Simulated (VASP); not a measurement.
# LiNiP3O9 in VASP: single point with r2SCAN

Aim: the single point of LiNiP3O9 with r2SCAN.

Program: VASP 6.6.1. These are calculated values, not measurements. Logs are shortened: lines on timing, memory, paths and dates and some standing lists are left out, and cuts for length are marked.

### 1 The cell of the first run

The typed cell holds 28 atoms: a = 6.420 Å, b = 6.420 Å, c = 9.660 Å, α = 90.00°, β = 90.00°, γ = 120.00°.

### 2 Single point, r2SCAN, collinear spin, ferromagnetic start

The input, POSCAR:

```
LiNiP3O9
1.0
    6.4198002145      0.0000000000      0.0000000000
   -3.2099001072      5.5597100730      0.0000000000
    0.0000000000      0.0000000000      9.6595420005
Ni P O Li
2 6 18 2
Direct
    0.0000000000      0.0000000000      0.0000000000
    0.0000000000      0.0000000000      0.5000000000
    0.3834029895      0.0885576658      0.2500322074
    0.3834029895      0.2948453236      0.7499677926
    0.9114423342      0.6165970105      0.7499677926
    0.7051546764      0.6165970105      0.2500322074
    0.9114423342      0.2948453236      0.2500322074
    0.7051546764      0.0885576658      0.7499677926
    0.2610853022      0.9759884319      0.1165474173
    0.2610812017      0.9759908353      0.3835170237
    0.2610853022      0.2850968703      0.8834525827
    0.2610812017      0.2850903664      0.6164829763
    0.0240091647      0.7389187983      0.6164829763
    0.0240115681      0.7389146978      0.8834525827
    0.7149096336      0.7389187983      0.3835170237
    0.7149031297      0.7389146978      0.1165474173
    0.0240115681      0.2850968703      0.1165474173
    0.0240091647      0.2850903664      0.3835170237
    0.7149096336      0.9759908353      0.6164829763
    0.7149031297      0.9759884319      0.8834525827
    0.6342074994      0.5398339672      0.7499723081
    0.4601660328      0.3657925006      0.2500276919
    0.6342074994      0.0943735322      0.2500276919
    0.4601660328      0.0943735322      0.7499723081
    0.9056264678      0.3657925006      0.7499723081
    0.9056264678      0.5398339672      0.2500276919
    0.3333333333      0.6666666667      0.0000000000
    0.3333333333      0.6666666667      0.5000000000
```

The input, INCAR.step1:

```
  PREC = Accurate
  ENCUT = 520
  ISMEAR = -1
  SIGMA = 0.02
  LREAL = Auto
  LASPH = True
  NELM = 150
  ISPIN = 2
  MAGMOM = 2 2 0 0 0 0 0 0 0 0 0 0 0 0 0 0 0 0 0 0 0 0 0 0 0 0 0 0
  LMAXMIX = 4
  NBANDS = 106
  GGA = PE
  ALGO = Normal
  EDIFF = 1E-4
  LWAVE = True
  LCHARG = False
  KPAR = 4
```

The input, INCAR.step2:

```
  PREC = Accurate
  ENCUT = 520
  EDIFF = 1E-6
  ISMEAR = -1
  SIGMA = 0.02
  LREAL = Auto
  LASPH = True
  NELM = 150
  ALGO = Normal
  ISIF = 2
  LWAVE = False
  LCHARG = False
  ISPIN = 2
  MAGMOM = 2 2 0 0 0 0 0 0 0 0 0 0 0 0 0 0 0 0 0 0 0 0 0 0 0 0 0 0
  LORBIT = 11
  LMAXMIX = 4
  METAGGA = R2SCAN
  LMIXTAU = True
  NBANDS = 106
  ISTART = 1
  KPAR = 4
```

The input, KPOINTS:

```
regular mesh
0
Gamma
  4 4 2
```

Potentials or basis: VASP PAW PBE potentials, release 64 (Ni, P, O, Li_sv).

On the command line:

```sh
$ cat potpaw_PBE.64/Ni/POTCAR potpaw_PBE.64/P/POTCAR potpaw_PBE.64/O/POTCAR potpaw_PBE.64/Li_sv/POTCAR > POTCAR
$ cp INCAR.step1 INCAR
$ mpirun -np 4 vasp_std > vasp.out
$ cp INCAR.step2 INCAR
$ mpirun -np 4 vasp_std > vasp.out
```

OUTCAR:

```text
PREC = Accurate
   ENCUT = 520
   EDIFF = 1E-6
   ISMEAR = -1
   LREAL = Auto
   LASPH = True
   NELM = 150
   ISIF = 2
   ISPIN = 2
   LORBIT = 11
   METAGGA = R2SCAN
   ISTART = 1

 ion  position               nearest neighbor table
   1  0.000  0.000  0.000-  14 2.09   9 2.09  17 2.09  20 2.09  11 2.09  16 2.09
   2  0.000  0.000  0.500-  13 2.09  10 2.09  18 2.09  19 2.09  12 2.09  15 2.09
   3  0.383  0.089  0.250-   9 1.49  10 1.49  22 1.59  23 1.59   7 2.96   6 2.96
   4  0.383  0.295  0.750-  11 1.49  12 1.49  24 1.59  21 1.59   8 2.96   5 2.96
   5  0.911  0.617  0.750-  14 1.49  13 1.49  21 1.59  25 1.59   8 2.96   4 2.96
   6  0.705  0.617  0.250-  16 1.49  15 1.49  26 1.59  22 1.59   7 2.96   3 2.96
   7  0.911  0.295  0.250-  17 1.49  18 1.49  23 1.59  26 1.59   6 2.96   3 2.96
   8  0.705  0.089  0.750-  20 1.49  19 1.49  25 1.59  24 1.59   4 2.96   5 2.96
   9  0.261  0.976  0.117-   3 1.49   1 2.09
  10  0.261  0.976  0.384-   3 1.49   2 2.09
  11  0.261  0.285  0.883-   4 1.49   1 2.09
  12  0.261  0.285  0.616-   4 1.49   2 2.09
  13  0.024  0.739  0.616-   5 1.49   2 2.09
  14  0.024  0.739  0.883-   5 1.49   1 2.09
[... 10 lines left out ...]
  25  0.906  0.366  0.750-   8 1.59   5 1.59
  26  0.906  0.540  0.250-   6 1.59   7 1.59
  27  0.333  0.667  0.000-
  28  0.333  0.667  0.500-

  LATTYP: Found a hexagonal cell.
 ALAT       =     6.4198002145
 C/A-ratio  =     1.5046483812

  Lattice vectors:

 A1 = (   6.4198002145,   0.0000000000,   0.0000000000)
 A2 = (  -3.2099001072,   5.5597100730,   0.0000000000)
 A3 = (   0.0000000000,   0.0000000000,   9.6595420005)

Analysis of symmetry for initial positions (statically):
=====================================================================
 Subroutine PRICEL returns:
 Original cell was already a primitive cell.

 Routine SETGRP: Setting up the symmetry group for a
 hexagonal supercell.

 Subroutine GETGRP returns: Found  6 space group operations
 (whereof  6 operations were pure point group operations)
 out of a pool of 24 trial point group operations.

The static configuration has the point symmetry D_3 .

Analysis of symmetry for dynamics (positions and initial velocities):
=====================================================================
 Subroutine PRICEL returns:
 Original cell was already a primitive cell.

 Routine SETGRP: Setting up the symmetry group for a
 hexagonal supercell.

 Subroutine GETGRP returns: Found  6 space group operations
 (whereof  6 operations were pure point group operations)
 out of a pool of 24 trial point group operations.

The dynamic configuration has the point symmetry D_3 .

Analysis of structural, dynamic, and magnetic symmetry:
=====================================================================
 Subroutine PRICEL returns:
 Original cell was already a primitive cell.

 Routine SETGRP: Setting up the symmetry group for a
 hexagonal supercell.

 Subroutine GETGRP returns: Found  6 space group operations
 (whereof  6 operations were pure point group operations)
 out of a pool of 24 trial point group operations.

The overall configuration has the point symmetry D_3 .

 Subroutine INISYM returns: Found  6 space group operations
 (whereof  6 operations are pure point group operations),
 and found     1 'primitive' translations

----------------------------------------------------------------------------------------

                                     Primitive cell

  volume of cell :     344.7706

  direct lattice vectors                    reciprocal lattice vectors
     6.419800215  0.000000000  0.000000000     0.155768087  0.089932747  0.000000000
    -3.209900107  5.559710073  0.000000000     0.000000000  0.179865494  0.000000000
     0.000000000  0.000000000  9.659542001     0.000000000  0.000000000  0.103524577

  length of vectors
     6.419800215  6.419800214  9.659542001     0.179865494  0.179865494  0.103524577

  position of ions in fractional coordinates (direct lattice)
     0.000000000  0.000000000  0.000000000
[... 95 lines left out ...]
   k-points           NKPTS =      8   k-points in BZ     NKDIM =      8   number of bands    NBANDS=    106
   number of dos      NEDOS =    301   number of ions     NIONS =     28
   total plane-waves  NPLWV = 165888
   dimension x,y,z NGX =    48 NGY =   48 NGZ =   72
   dimension x,y,z NGXF=    96 NGYF=   96 NGZF=  144
   ions per type =               2   6  18   2
   NGX,Y,Z   is equivalent  to a cutoff of  12.43, 12.43, 12.39 a.u.
   NGXF,Y,Z  is equivalent  to a cutoff of  24.86, 24.86, 24.78 a.u.
 SYSTEM =  unknown system
   PREC   = accura    normal or accurate (medium, high low for compatibility)
   ISTART =      1    job   : 0-new  1-cont  2-samecut
   ICHARG =      0    charge: 1-file 2-atom 10-const
   ISPIN  =      2    spin polarized calculation?
   LNONCOLLINEAR =      F non collinear calculations
   LSORBIT =      F    spin-orbit coupling
   LASPH  =      T    aspherical Exc in radial PAW
   ENCUT  =  520.0 eV  38.22 Ry    6.18 a.u.  11.94 11.94 17.96*2*pi/ulx,y,z
   NELM   =    150;   NELMIN=  2; NELMDL=  0     # of ELM steps
   EDIFF  = 0.1E-05   stopping-criterion for ELM
   LREAL  =      T    real-space projection
   EDIFFG = 0.1E-04   stopping-criterion for IOM
   NSW    =      0    number of steps for IOM
   IBRION =     -1    ionic relax: 0-MD 1-quasi-New 2-CG
   NFREE  =      0    steps in history (QN), initial steepest desc. (CG)
   ISIF   =      2    stress and relaxation
   ISYM   =      2    0-nonsym 1-usesym 2-fastsym
   POTIM  = 0.5000    time-step for ionic-motion
   TEBEG  =    0.0;   TEEND  =   0.0 temperature during run
   PSTRESS=    0.0 pullay stress
   NELECT =     164.0000    total number of electrons
   NUPDOWN=      -1.0000    fix difference up-down
   EMIN   =  10.00;   EMAX   =-10.00  energy-range for DOS
   EFERMI =   0.00;   METHOD = LEGACY
   ISMEAR =    -1;   SIGMA  =   0.02  broadening in eV -4-tet -1-fermi 0-gaus
   EFERMI_NEDOS =   21; number of points for ismear=-14 and -15
   IALGO  =     38    algorithm
   IMIX   =      4    mixing-type and parameters
     AMIX     =   0.40;   BMIX     =  1.00
     AMIX_MAG =   1.60;   BMIX_MAG =  1.00
  volume/ion in A,a.u.               =      12.31        83.09
  Fermi-wavevector in a.u.,A,eV,Ry     =   1.277947  2.414969 22.220322  1.633148
  Thomas-Fermi vector in A             =   2.410517
   LORBIT       =     11    0 simple, 1 ext, 2 COOP (PROOUT), +10 PAW based schemes
   METAGGA = R2SCAN    functional components
   LHFCALC =     F    Hartree Fock is set to
   AEXX    =    0.0000 exact exchange contribution
   IVDW    =     0    specifies the selected vdW correction
   LEPSILON=     F    determine dielectric tensor
   LRPA    =     F    only Hartree local field effects (RPA)
 spin polarized calculation
  energy-cutoff  :      520.00
  volume of cell :      344.77
 maximum number of plane-waves:      9332
 NGX is ok and might be reduce to    48
   NGX = 23   NGY = 23   NGZ = 35

 number of electron     163.9999971 magnetization       4.0000003

 Free energy of the ion-electron system (eV)
  ---------------------------------------------------
  ext. energy  EPLUGINS =         0.00000000
  ---------------------------------------------------
  free energy    TOTEN  =      -251.55529199 eV

  energy without entropy =     -251.55529199  energy(sigma->0) =     -251.55529199

 E-fermi :   2.3801     XC(G=0):  -9.8520

 val. band max:        1.8095440614   @ k =   0.2500   0.2500   0.0000
 cond. band min:       4.9808116020   @ k =   0.2500   0.2500   0.0000
 fundamental gap:      3.1712675406
 Fermi energy:         2.3800600709

 spin component 1

 k-point     1 :       0.0000    0.0000    0.0000
  band No.  band energies     occupation
      1     -44.4426      1.00000
      2     -44.4418      1.00000
      3     -22.3501      1.00000
      4     -22.3271      1.00000
      5     -20.6274      1.00000
      6     -20.6274      1.00000
[... 765 lines left out ...]
     93       9.7767      0.00000
     94       9.7779      0.00000
 Fermi energy:         2.3800600709

 spin component 2

 k-point     1 :       0.0000    0.0000    0.0000
  band No.  band energies     occupation
      1     -44.4434      1.00000
      2     -44.4426      1.00000
      3     -22.3343      1.00000
      4     -22.3117      1.00000
      5     -20.6073      1.00000
      6     -20.6073      1.00000
[... 765 lines left out ...]
     93       9.9005      0.00000
     94       9.9017      0.00000
 [bands above 94 left out]

------------------------ aborting loop because EDIFF is reached ----------------------------------------

  FORCE on cell =-STRESS in cart. coord.  units (eV):
  Direction    XX          YY          ZZ          XY          YZ          ZX
  --------------------------------------------------------------------------------------
  -------------------------------------------------------------------------------------
  Total       -6.7723531     -6.7723531     -7.6137019     -0.0000000      0.0000000     -0.0000000
  in kB      -31.4716842    -31.4716842    -35.3815013     -0.0000000      0.0000000     -0.0000000
  external PRESSURE =     -32.7749566 kB  Pullay stress =       0.0000000 kB

 VOLUME and BASIS-vectors are now :
 -----------------------------------------------------------------------------
  energy-cutoff  :      520.00
  volume of cell :      344.77
      direct lattice vectors                 reciprocal lattice vectors
     6.419800215  0.000000000  0.000000000     0.155768087  0.089932747  0.000000000
    -3.209900107  5.559710073  0.000000000     0.000000000  0.179865494  0.000000000
     0.000000000  0.000000000  9.659542001     0.000000000  0.000000000  0.103524577

 POSITION                                       TOTAL-FORCE (eV/Angst)
 -----------------------------------------------------------------------------------
      0.00000      0.00000      0.00000         0.000000     -0.000000     -0.000000
      0.00000      0.00000      4.82977         0.000000      0.000000     -0.000000
      2.17711      0.49235      2.41520        -0.012155     -0.042319     -0.000839
      1.51495      1.63925      7.24435        -0.042727      0.010633      0.000839
      3.87206      3.42810      7.24435         0.030572      0.031686      0.000839
      2.54774      3.42810      2.41520        -0.030572      0.031686     -0.000839
[... 20 lines left out ...]
     -0.00000      3.70647      0.00000         0.000000     -0.000000     -0.000000
     -0.00000      3.70647      4.82977         0.000000      0.000000     -0.000000
 -----------------------------------------------------------------------------------
    total drift:                               -0.000005      0.000003     -0.000000

  FREE ENERGIE OF THE ION-ELECTRON SYSTEM (eV)
  ---------------------------------------------------
  free  energy   TOTEN  =      -251.5552919867 eV

  energy  without entropy=     -251.5552919867  energy(sigma->0) =     -251.55529199

 total charge

# of ion       s       p       d       tot
------------------------------------------
    1        0.276   0.355   8.074   8.705
    2        0.276   0.355   8.074   8.706
    3        0.897   1.496   0.000   2.393
    4        0.897   1.496   0.000   2.393
    5        0.897   1.496   0.000   2.393
    6        0.897   1.496   0.000   2.393
[... 20 lines left out ...]
   27        1.991   0.003   0.000   1.994
   28        1.991   0.003   0.000   1.994
--------------------------------------------------
tot         38.181  75.423  16.148 129.752

 magnetization (x)

# of ion       s       p       d       tot
------------------------------------------
    1        0.005   0.003   1.747   1.755
    2        0.005   0.003   1.746   1.755
    3        0.002   0.005   0.000   0.007
    4        0.002   0.005   0.000   0.007
    5        0.002   0.005   0.000   0.007
    6        0.002   0.005   0.000   0.007
[... 20 lines left out ...]
   27       -0.000   0.000   0.000  -0.000
   28       -0.000   0.000   0.000  -0.000
--------------------------------------------------
tot          0.091   0.350   3.493   3.934
```

Run time: 10 min. Hardware: 4 MPI ranks of AMD EPYC 9R45 (Zen 5), shared host; peak memory 0.9 GiB.

Results:

* Free energy: -251.5553 eV
* Largest force: 0.171 eV/Å
* Band gap on the k mesh: 3.17 eV
* Net moment: 4.00 μB per cell
* Site moments: Ni +1.75; P +0.01; O +0.03, +0.00 (each value once); Li -0.00 μB
* Valence electrons inside the program's atomic spheres: Ni 8.71; P 2.39; O 5.19, 5.29 (each value once); Li 1.99

Forces on the atoms (eV/Å):
```
Ni   0.000  0.000  0.000
Ni   0.000  0.000  0.000
P   -0.012 -0.042 -0.001
P   -0.043  0.011  0.001
P    0.031  0.032  0.001
P   -0.031  0.032 -0.001
P    0.043  0.011 -0.001
P    0.012 -0.042  0.001
O    0.032  0.044  0.120
O    0.035  0.045 -0.122
O    0.055  0.006 -0.120
O    0.056  0.008  0.122
O   -0.021 -0.052  0.122
O   -0.022 -0.050 -0.120
O    0.021 -0.052 -0.122
O    0.022 -0.050  0.120
O   -0.055  0.006  0.120
O   -0.056  0.008 -0.122
O   -0.035  0.045  0.122
O   -0.032  0.044 -0.120
O    0.101 -0.138 -0.001
O    0.170 -0.018  0.001
O   -0.069  0.157  0.001
O    0.069  0.157 -0.001
O   -0.170 -0.018 -0.001
O   -0.101 -0.138  0.001
Li   0.000  0.000  0.000
Li   0.000  0.000  0.000
```

Caveat: the cutoff is under 1.25 times the usual one of these potentials, so pressure, stress and relaxed cells hold a basis-set (Pulay) error; the PAW data sets were made with another functional, which shifts forces and pressure a little. A k mesh can miss the band edges.
